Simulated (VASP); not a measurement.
LuBi, 2 atoms in the cell. Symmetry: Fm-3m, No. 225, cubic system. Conventional cell: a = 6.204 Å, b = 6.204 Å, c = 6.204 Å, α = 90.00°, β = 90.00°, γ = 90.00°. Bi (site symmetry m-3m) has 6 Lu at 3.10 Å as nearest neighbours. Lu (site symmetry m-3m) has 6 Bi at 3.10 Å as nearest neighbours. The cell comes from a database or a generator and needn't be the stable form of this composition.

| Property | Result |
| --- | --- |
| Program | VASP 6.6.1 |
| Task | single point |
| Functional | PBEsol |
| Potentials or basis | VASP PAW PBE potentials, release 64 (Bi_d, Lu_3), 4f in core |
| Cutoff | 600 eV |
| k mesh | 8 × 8 × 8 |
| Occupations | gaussian, width 0.05 eV |
| Spin | no spin polarisation |
| Further INCAR settings | ALGO = Normal; EDIFF = 1e-06; NBANDS = 19 |

Potentials or basis: VASP PAW PBE potentials, release 64 (Bi_d, Lu_3), 4f in core.

The run is started by

```console
$ cat potpaw_PBE.64/Bi_d/POTCAR potpaw_PBE.64/Lu_3/POTCAR > POTCAR
$ mpirun -np 1 vasp_std > vasp.out
```

Hardware: 1 thread of AMD EPYC 9R45 96-Core Processor (Zen 5), with other jobs on the host.

Question: Estimate the wall time of this run.

Answer: It took 27 s on 1 thread of AMD EPYC 9R45 96-Core Processor (Zen 5) (shared host), peak memory 0.19 GiB. Counts: scf iterations 12, k points 29.
